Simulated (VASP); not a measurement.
Input of a VASP 6.6.1 run:

POSCAR

```
ScGa3
1.0
    4.0950000000      0.0000000000      0.0000000000
    0.0000000000      4.0950000000      0.0000000000
    0.0000000000      0.0000000000      4.0950000000
Ga Sc
3 1
Direct
    0.5000000000      0.5000000000      0.0000000000
    0.5000000000      0.0000000000      0.5000000000
    0.0000000000      0.5000000000      0.5000000000
    0.0000000000      0.0000000000      0.0000000000
```

The input INCAR.step1:

```
SYSTEM = ScGa3
ALGO = Fast
EDIFF = 1E-7
ENCUT = 520
GGA = AM
ISIF = 2
ISMEAR = -1
LASPH = .TRUE.
LCHARG = .TRUE.
LMAXMIX = 4
LREAL = .FALSE.
LWAVE = .FALSE.
NBANDS = 33
NELM = 60
PREC = Accurate
SIGMA = 0.05
```

KPOINTS.step1

```
k-points
0
G
  7 7 7
  0 0 0
```

INCAR.step2

```
SYSTEM = ScGa3
ALGO = Fast
EDIFF = 1E-7
ENCUT = 520
GGA = AM
ICHARG = 11
ISIF = 2
ISMEAR = 0
LASPH = .TRUE.
LCHARG = .FALSE.
LMAXMIX = 4
LREAL = .FALSE.
LWAVE = .FALSE.
NBANDS = 33
NELM = 60
PREC = Accurate
SIGMA = 0.05
```

KPOINTS.step2

```
path GXMGRX,MR
10
line-mode
reciprocal
 0.0000000000  0.0000000000  0.0000000000  G
 0.0000000000  0.5000000000  0.0000000000  X

 0.0000000000  0.5000000000  0.0000000000  X
 0.5000000000  0.5000000000  0.0000000000  M

 0.5000000000  0.5000000000  0.0000000000  M
 0.0000000000  0.0000000000  0.0000000000  G

 0.0000000000  0.0000000000  0.0000000000  G
 0.5000000000  0.5000000000  0.5000000000  R

 0.5000000000  0.5000000000  0.5000000000  R
 0.0000000000  0.5000000000  0.0000000000  X

 0.5000000000  0.5000000000  0.0000000000  M
 0.5000000000  0.5000000000  0.5000000000  R
```

Potentials or basis: VASP PAW PBE potentials, release 64 (Ga_d, Sc_sv).

Launch:

```sh
$ cat potpaw_PBE.64/Ga_d/POTCAR potpaw_PBE.64/Sc_sv/POTCAR > POTCAR
$ cp INCAR.step1 INCAR
$ cp KPOINTS.step1 KPOINTS
$ mpirun -np 1 vasp_std > vasp.out
$ cp INCAR.step2 INCAR
$ cp KPOINTS.step2 KPOINTS
$ mpirun -np 1 vasp_std > vasp.out
```

Task: Predict the band gap along the path.

Result: None (metal or under the smearing width).

Levels at the corners of the path, in eV from the Fermi level:
```
point  band 23  band 24  band 25  band 26  band 27  band 28
    Γ    -1.92    -1.92    -1.92     1.76     1.76     1.76
    X    -1.63    -1.19    -1.16     1.49     1.49     1.87
    X    -1.63    -1.19    -1.16     1.49     1.49     1.87
    M    -4.35    -0.40    -0.40     1.40     2.05     2.28
    M    -4.35    -0.40    -0.40     1.40     2.05     2.28
    Γ    -1.92    -1.92    -1.92     1.76     1.76     1.76
    Γ    -1.92    -1.92    -1.92     1.76     1.76     1.76
    R    -4.49    -3.05    -3.05    -3.05     2.31     2.55
    R    -4.49    -3.05    -3.05    -3.05     2.31     2.55
    X    -1.63    -1.19    -1.16     1.49     1.49     1.87
    M    -4.35    -0.40    -0.40     1.40     2.05     2.28
    R    -4.49    -3.05    -3.05    -3.05     2.31     2.55
```

Caveat: the log is that of the step along the path at fixed density, whose energy, stress, charges and moments have no meaning.

Run time: the AM05 band structure behind this (4 atoms in its input) took 2.8 min (wall time) on one MPI rank of Intel Xeon Platinum 8259CL (Skylake/Cascade Lake). The host was shared, so the time is rough.
